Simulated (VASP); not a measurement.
# HfTeS (P3m1) in VASP: further runs

The runs below take HfTeS through single point, with LDA, r2SCAN.

Program: VASP 6.6.1. These are calculated values, not measurements. Logs are shortened: lines on timing, memory, paths and dates and some standing lists are left out, and cuts for length are marked.

**1. The cell of the first run**

Symmetry: P3m1, No. 156, trigonal system. The conventional cell has a = 3.815 Å, b = 3.815 Å, c = 6.606 Å, α = 90.00°, β = 90.00°, γ = 120.00°. Hf (site symmetry 3m) has 3 S at 2.54 Å and 3 Te at 2.89 Å within 3.4 Å. Within 3.9 Å of Te (site symmetry 3m) lie 3 Hf at 2.89 Å and 6 Te at 3.82 Å and 3 S at 3.84 Å. Within 3.4 Å of S (site symmetry 3m) lie 3 Hf at 2.54 Å.

**2. Single point, LDA**

INCAR reads:

```
SYSTEM = HfTeS
PREC     = Accurate       ! precision mode
ENCUT    = 500            ! plane-wave cutoff, eV
EDIFF    = 1E-6           ! SCF threshold, eV
ISMEAR   = -1             ! smearing method
SIGMA    = 0.1            ! smearing width, eV
LREAL    = .FALSE.        ! projectors in reciprocal space
LASPH    = .TRUE.         ! aspherical terms in the spheres
NELM     = 120            ! most SCF steps
ALGO     = Normal         ! electronic algorithm
ISIF     = 2              ! what is computed and relaxed
LWAVE    = .FALSE.        ! write WAVECAR
LCHARG   = .TRUE.         ! write CHGCAR
LELF     = .TRUE.         ! ELF
LVHAR    = .TRUE.       
NBANDS   = 18             ! bands
GGA_COMPAT= .FALSE.
```

KPOINTS reads:

```
regular mesh
0
G
  6 6 2
  0 0 0
```

POSCAR reads:

```
HfTeS
1.0
    3.8153820000      0.0000000000      0.0000000000
   -1.9076910000      3.3042180000      0.0000000000
    0.0000000000      0.0000000000      6.6061160000
Hf Te S
1 1 1
Direct
    0.3333333333      0.6666666667      0.0298620000
    0.0000000000      0.0000000000      0.7474250000
    0.6666666667      0.3333333333      0.2227140000
```

Potentials or basis: VASP PAW LDA potentials, release 64 (Hf_pv, Te, S).

On the command line:

```bash
$ cat potpaw_LDA.64/Hf_pv/POTCAR potpaw_LDA.64/Te/POTCAR potpaw_LDA.64/S/POTCAR > POTCAR
$ mpirun -np 1 vasp_std > vasp.out
```

OUTCAR:

```text
SYSTEM = HfTeS
   PREC = Accurate
   ENCUT = 500
   EDIFF = 1E-6
   ISMEAR = -1
   LREAL = .FALSE.
   LASPH = .TRUE.
   NELM = 120
   ISIF = 2

 ion  position               nearest neighbor table
   1  0.333  0.667  0.030-   3 2.54   3 2.54   3 2.54   2 2.89   2 2.89   2 2.89
   2  0.000  0.000  0.747-   1 2.89   1 2.89   1 2.89
   3  0.667  0.333  0.223-   1 2.54   1 2.54   1 2.54

  LATTYP: Found a hexagonal cell.
 ALAT       =     3.8153820000
 C/A-ratio  =     1.7314428804

  Lattice vectors:

 A1 = (   3.8153820000,   0.0000000000,   0.0000000000)
 A2 = (  -1.9076910000,   3.3042180000,   0.0000000000)
 A3 = (   0.0000000000,   0.0000000000,   6.6061160000)

Analysis of symmetry for initial positions (statically):
=====================================================================
 Subroutine PRICEL returns:
 Original cell was already a primitive cell.

 Routine SETGRP: Setting up the symmetry group for a
 hexagonal supercell.

 Subroutine GETGRP returns: Found  6 space group operations
 (whereof  6 operations were pure point group operations)
 out of a pool of 24 trial point group operations.

The static configuration has the point symmetry C_3v.

Analysis of symmetry for dynamics (positions and initial velocities):
=====================================================================
 Subroutine PRICEL returns:
 Original cell was already a primitive cell.

 Routine SETGRP: Setting up the symmetry group for a
 hexagonal supercell.

 Subroutine GETGRP returns: Found  6 space group operations
 (whereof  6 operations were pure point group operations)
 out of a pool of 24 trial point group operations.

The dynamic configuration has the point symmetry C_3v.

 Subroutine INISYM returns: Found  6 space group operations
 (whereof  6 operations are pure point group operations),
 and found     1 'primitive' translations

----------------------------------------------------------------------------------------

                                     Primitive cell

  volume of cell :      83.2823

  direct lattice vectors                    reciprocal lattice vectors
     3.815382000  0.000000000  0.000000000     0.262096954  0.151321735  0.000000000
    -1.907691000  3.304218000  0.000000000     0.000000000  0.302643470  0.000000000
     0.000000000  0.000000000  6.606116000     0.000000000  0.000000000  0.151374877

  length of vectors
     3.815382000  3.815382228  6.606116000     0.302643488  0.302643470  0.151374877

  position of ions in fractional coordinates (direct lattice)
     0.333333333  0.666666667  0.029862000
     0.000000000  0.000000000  0.747425000
     0.666666667  0.333333333  0.222714000

  ion indices of the primitive-cell ions
   primitive index   ion index
                 1           1
                 2           2
                 3           3

----------------------------------------------------------------------------------------

 KPOINTS: regular mesh

Automatic generation of k-mesh.
 Grid dimensions read from file:
 generate k-points for:    6    6    2

 Generating k-lattice:

  Cartesian coordinates                     Fractional coordinates (reciprocal lattice)
     0.043682826  0.025220289  0.000000000     0.166666667  0.000000000  0.000000000
     0.000000000  0.050440578  0.000000000     0.000000000  0.166666667  0.000000000
     0.000000000  0.000000000  0.075687439     0.000000000  0.000000000  0.500000000

  Length of vectors
     0.050440581  0.050440578  0.075687439

  Shift w.r.t. Gamma in fractional coordinates (k-lattice)
     0.000000000  0.000000000  0.000000000

 Subroutine IBZKPT returns following result:
 ===========================================

 Found     14 irreducible k-points:

 Following reciprocal coordinates:
            Coordinates               Weight
  0.000000  0.000000  0.000000      1.000000
  0.166667  0.000000  0.000000      6.000000
  0.333333  0.000000  0.000000      6.000000
  0.500000  0.000000  0.000000      3.000000
  0.166667  0.166667  0.000000      6.000000
  0.333333  0.166667  0.000000     12.000000
  0.333333  0.333333  0.000000      2.000000
  0.000000  0.000000  0.500000      1.000000
  0.166667  0.000000  0.500000      6.000000
  0.333333  0.000000  0.500000      6.000000
  0.500000  0.000000  0.500000      3.000000
  0.166667  0.166667  0.500000      6.000000
  0.333333  0.166667  0.500000     12.000000
  0.333333  0.333333  0.500000      2.000000
   k-points           NKPTS =     14   k-points in BZ     NKDIM =     14   number of bands    NBANDS=     18
   number of dos      NEDOS =    301   number of ions     NIONS =      3
   total plane-waves  NPLWV =  37632
   dimension x,y,z NGX =    28 NGY =   28 NGZ =   48
   dimension x,y,z NGXF=    56 NGYF=   56 NGZF=   96
   ions per type =               1   1   1
   NGX,Y,Z   is equivalent  to a cutoff of  12.20, 12.20, 12.08 a.u.
   NGXF,Y,Z  is equivalent  to a cutoff of  24.40, 24.40, 24.16 a.u.
 SYSTEM =  HfTeS
   PREC   = accura    normal or accurate (medium, high low for compatibility)
   ISTART =      0    job   : 0-new  1-cont  2-samecut
   ICHARG =      2    charge: 1-file 2-atom 10-const
   ISPIN  =      1    spin polarized calculation?
   LNONCOLLINEAR =      F non collinear calculations
   LSORBIT =      F    spin-orbit coupling
   LASPH  =      T    aspherical Exc in radial PAW
   ENCUT  =  500.0 eV  36.75 Ry    6.06 a.u.   6.96  6.96 12.04*2*pi/ulx,y,z
   NELM   =    120;   NELMIN=  2; NELMDL= -5     # of ELM steps
   EDIFF  = 0.1E-05   stopping-criterion for ELM
   LREAL  =      F    real-space projection
   EDIFFG = 0.1E-04   stopping-criterion for IOM
   NSW    =      0    number of steps for IOM
   IBRION =     -1    ionic relax: 0-MD 1-quasi-New 2-CG
   NFREE  =      0    steps in history (QN), initial steepest desc. (CG)
   ISIF   =      2    stress and relaxation
   ISYM   =      2    0-nonsym 1-usesym 2-fastsym
   POTIM  = 0.5000    time-step for ionic-motion
   TEBEG  =    0.0;   TEEND  =   0.0 temperature during run
   PSTRESS=    0.0 pullay stress
   NELECT =      22.0000    total number of electrons
   NUPDOWN=      -1.0000    fix difference up-down
   EMIN   =  10.00;   EMAX   =-10.00  energy-range for DOS
   EFERMI =   0.00;   METHOD = LEGACY
   ISMEAR =    -1;   SIGMA  =   0.10  broadening in eV -4-tet -1-fermi 0-gaus
   EFERMI_NEDOS =   21; number of points for ismear=-14 and -15
   IALGO  =     38    algorithm
   IMIX   =      4    mixing-type and parameters
     AMIX     =   0.40;   BMIX     =  1.00
     AMIX_MAG =   1.60;   BMIX_MAG =  1.00
  volume/ion in A,a.u.               =      27.76       187.34
  Fermi-wavevector in a.u.,A,eV,Ry     =   1.050424  1.985014 15.012548  1.103391
  Thomas-Fermi vector in A             =   2.185427
   LORBIT       =      0    0 simple, 1 ext, 2 COOP (PROOUT), +10 PAW based schemes
   GGA     = CA    functional components
   LHFCALC =     F    Hartree Fock is set to
   AEXX    =    0.0000 exact exchange contribution
   IVDW    =     0    specifies the selected vdW correction
   LEPSILON=     F    determine dielectric tensor
   LRPA    =     F    only Hartree local field effects (RPA)
 non-spin polarized calculation
  energy-cutoff  :      500.00
  volume of cell :       83.28
 maximum number of plane-waves:      2134
 NGX is ok and might be reduce to    28
   NGX = 13   NGY = 13   NGZ = 25

 number of electron      22.0000001 magnetization

 Free energy of the ion-electron system (eV)
  ---------------------------------------------------
  ext. energy  EPLUGINS =         0.00000000
  ---------------------------------------------------
  free energy    TOTEN  =       -22.66981248 eV

  energy without entropy =      -22.64252046  energy(sigma->0) =      -22.65616647

 E-fermi :   4.4055     XC(G=0):  -9.5473

 val. band max:        3.7493414747   @ k =   0.1667   0.0000   0.0000
 cond. band min:       4.4495257957   @ k =   0.5000   0.0000   0.5000
 fundamental gap:      0.7001843210
 Fermi energy:         4.4055191306

 k-point     1 :       0.0000    0.0000    0.0000
  band No.  band energies     occupation
      1     -27.1493      2.00000
      2     -27.1178      2.00000
      3     -27.1178      2.00000
      4      -9.1979      2.00000
      5      -7.0137      2.00000
      6      -0.9789      2.00000
[... 10 lines left out ...]
     17       8.6627      0.00000
     18       9.6450      0.00000

 k-point     2 :       0.1667    0.0000    0.0000
  band No.  band energies     occupation
      1     -27.1487      2.00000
      2     -27.1422      2.00000
      3     -27.1245      2.00000
      4      -8.9947      2.00000
      5      -6.8942      2.00000
      6      -0.6595      2.00000
[... 10 lines left out ...]
     17       9.0970      0.00000
     18      10.8110      0.00000

 k-point     3 :       0.3333    0.0000    0.0000
  band No.  band energies     occupation
      1     -27.2057      2.00000
      2     -27.1378      2.00000
      3     -27.1319      2.00000
      4      -8.6095      2.00000
      5      -6.5158      2.00000
      6      -0.5880      2.00000
[... 10 lines left out ...]
     17       9.5038      0.00000
     18      10.4161      0.00000

 k-point     4 :       0.5000    0.0000    0.0000
  band No.  band energies     occupation
      1     -27.2343      2.00000
      2     -27.1445      2.00000
      3     -27.1262      2.00000
      4      -8.4403      2.00000
      5      -6.1977      2.00000
      6      -1.2199      2.00000
[... 165 lines left out ...]
      4      -8.6746      2.00000
      5      -6.6927      2.00000
      6      -0.3997      2.00000
[... 10 lines left out ...]
     17      10.4027      0.00000
     18      11.3294      0.00000

 k-point    13 :       0.3333    0.1667    0.5000
  band No.  band energies     occupation
      1     -27.2194      2.00000
      2     -27.1596      2.00000
      3     -27.1263      2.00000
      4      -8.4366      2.00000
      5      -6.2114      2.00000
      6      -0.8595      2.00000
[... 10 lines left out ...]
     17       9.7069      0.00000
     18      10.4826      0.00000

 k-point    14 :       0.3333    0.3333    0.5000
  band No.  band energies     occupation
      1     -27.2035      2.00000
      2     -27.1933      2.00000
      3     -27.1235      2.00000
      4      -8.3587      2.00000
      5      -6.0318      2.00000
      6      -0.3093      2.00000
[... 10 lines left out ...]
     17       9.8442      0.00000
     18      10.5894      0.00000

------------------------ aborting loop because EDIFF is reached ----------------------------------------

  FORCE on cell =-STRESS in cart. coord.  units (eV):
  Direction    XX          YY          ZZ          XY          YZ          ZX
  --------------------------------------------------------------------------------------
  -------------------------------------------------------------------------------------
  Total       -2.5055010     -2.5055014     -1.2318023     -0.0000000      0.0000000      0.0000000
  in kB      -48.2005780    -48.2005857    -23.6972900     -0.0000000      0.0000000      0.0000000
  external PRESSURE =     -40.0328179 kB  Pullay stress =       0.0000000 kB

 VOLUME and BASIS-vectors are now :
 -----------------------------------------------------------------------------
  energy-cutoff  :      500.00
  volume of cell :       83.28
      direct lattice vectors                 reciprocal lattice vectors
     3.815382000  0.000000000  0.000000000     0.262096954  0.151321735  0.000000000
    -1.907691000  3.304218000  0.000000000     0.000000000  0.302643470  0.000000000
     0.000000000  0.000000000  6.606116000     0.000000000  0.000000000  0.151374877

 POSITION                                       TOTAL-FORCE (eV/Angst)
 -----------------------------------------------------------------------------------
     -0.00000      2.20281      0.19727        -0.000000      0.000000      0.251155
      0.00000      0.00000      4.93758        -0.000000     -0.000000      0.071092
      1.90769      1.10141      1.47127         0.000000      0.000000     -0.322247
 -----------------------------------------------------------------------------------
    total drift:                               -0.000000     -0.000001     -0.000633

  FREE ENERGIE OF THE ION-ELECTRON SYSTEM (eV)
  ---------------------------------------------------
  free  energy   TOTEN  =       -22.6698124784 eV

  energy  without entropy=      -22.6425204552  energy(sigma->0) =      -22.65616647
```

It took 31 s on 1 thread of Intel Xeon 8259CL, shared host; peak memory 0.17 GiB.

What came out:

```
Free energy            : -22.6698 eV
Pressure               : -4.0 GPa
Largest force          : 0.322 eV/Å
Band gap on the k mesh : zero (bands 11 and 12 overlap by 0.12 eV)
```

Forces in eV/Å, atoms in the order of the input:
```
Hf   0.000  0.000  0.251
Te   0.000  0.000  0.071
S    0.000  0.000 -0.322
```

Stress tensor (GPa, compression positive):
```
-4.82  0.00  0.00
 0.00 -4.82  0.00
 0.00  0.00 -2.37
```

Caveat: the k points lie up to 0.48 Å⁻¹ apart; spin-orbit coupling is left out, which moves the levels of the heavy elements.

**3. Single point, r2SCAN**

POSCAR is that of step 2.

INCAR.step1 reads:

```
SYSTEM = HfTeS
  PREC = Accurate
  ENCUT = 550
  ISMEAR = -1
  SIGMA = 0.1
  LREAL = .False.
  LASPH = .True.
  NELM = 120
  NBANDS = 18
  GGA = PE
  ALGO = Normal
  EDIFF = 1E-5
  LWAVE = .True.
  LCHARG = .False.
  GGA_COMPAT = .False.
```

INCAR.step2 reads:

```
SYSTEM = HfTeS
  PREC = Accurate
  ENCUT = 550
  EDIFF = 1E-6
  ISMEAR = -1
  SIGMA = 0.1
  LREAL = .False.
  LASPH = .True.
  NELM = 120
  ALGO = Normal
  ISIF = 2
  LWAVE = .False.
  LCHARG = .False.
  METAGGA = R2SCAN
  LMIXTAU = .True.
  NBANDS = 18
  ISTART = 1
  GGA_COMPAT = .False.
```

KPOINTS reads:

```
regular mesh
0
Gamma
  6 6 2
  0 0 0
```

Potentials or basis: VASP PAW PBE potentials, release 64 (Hf_pv, Te, S).

On the command line:

```bash
$ cat potpaw_PBE.64/Hf_pv/POTCAR potpaw_PBE.64/Te/POTCAR potpaw_PBE.64/S/POTCAR > POTCAR
$ cp INCAR.step1 INCAR
$ mpirun -np 1 vasp_std > vasp.out
$ cp INCAR.step2 INCAR
$ mpirun -np 1 vasp_std > vasp.out
```

It took 4.1 min on 1 thread of Intel Xeon 8259CL, shared host; peak memory 0.24 GiB.

It converged, with:

```
Free energy            : -82.7174 eV
Pressure               : 0.0 GPa
Largest force          : 0.033 eV/Å
Band gap on the k mesh : 0.17 eV (least direct gap 0.87 eV)
```

Forces in eV/Å, atoms in the order of the input:
```
Hf   0.000  0.000  0.033
Te   0.000  0.000 -0.032
S    0.000  0.000 -0.001
```

Stress tensor (GPa, compression positive):
```
-0.05  0.00  0.00
 0.00 -0.05  0.00
 0.00  0.00  0.23
```

Levels at points of the mesh, in eV from the valence-band top:
| k point | band 8 | band 9 | band 10 | band 11 | band 12 | band 13 | band 14 | band 15 |
| --- | --- | --- | --- | --- | --- | --- | --- | --- |
| (0.00, 0.00, 0.00) | -4.14 | -1.34 | 0.00 | 0.00 | 0.87 | 0.87 | 1.56 | 3.67 |
| (0.50, 0.00, 0.00) | -3.95 | -3.71 | -2.68 | -1.55 | 0.30 | 2.59 | 2.62 | 4.03 |
| (0.00, 0.00, 0.50) | -4.12 | -2.85 | -0.09 | -0.09 | 0.85 | 0.85 | 1.88 | 4.54 |
| (0.50, 0.00, 0.50) | -3.99 | -3.44 | -2.09 | -1.46 | 0.17 | 2.57 | 2.62 | 3.96 |

Caveat: the k points lie up to 0.48 Å⁻¹ apart; semilocal functionals underestimate gaps, and a narrow one can read as zero; the PAW data sets were made with another functional, which shifts forces and pressure a little; spin-orbit coupling is left out, which moves the levels of the heavy elements. A k mesh can miss the band edges.

The gap in the log of VASP goes by the Fermi energy; the results here count the filled bands.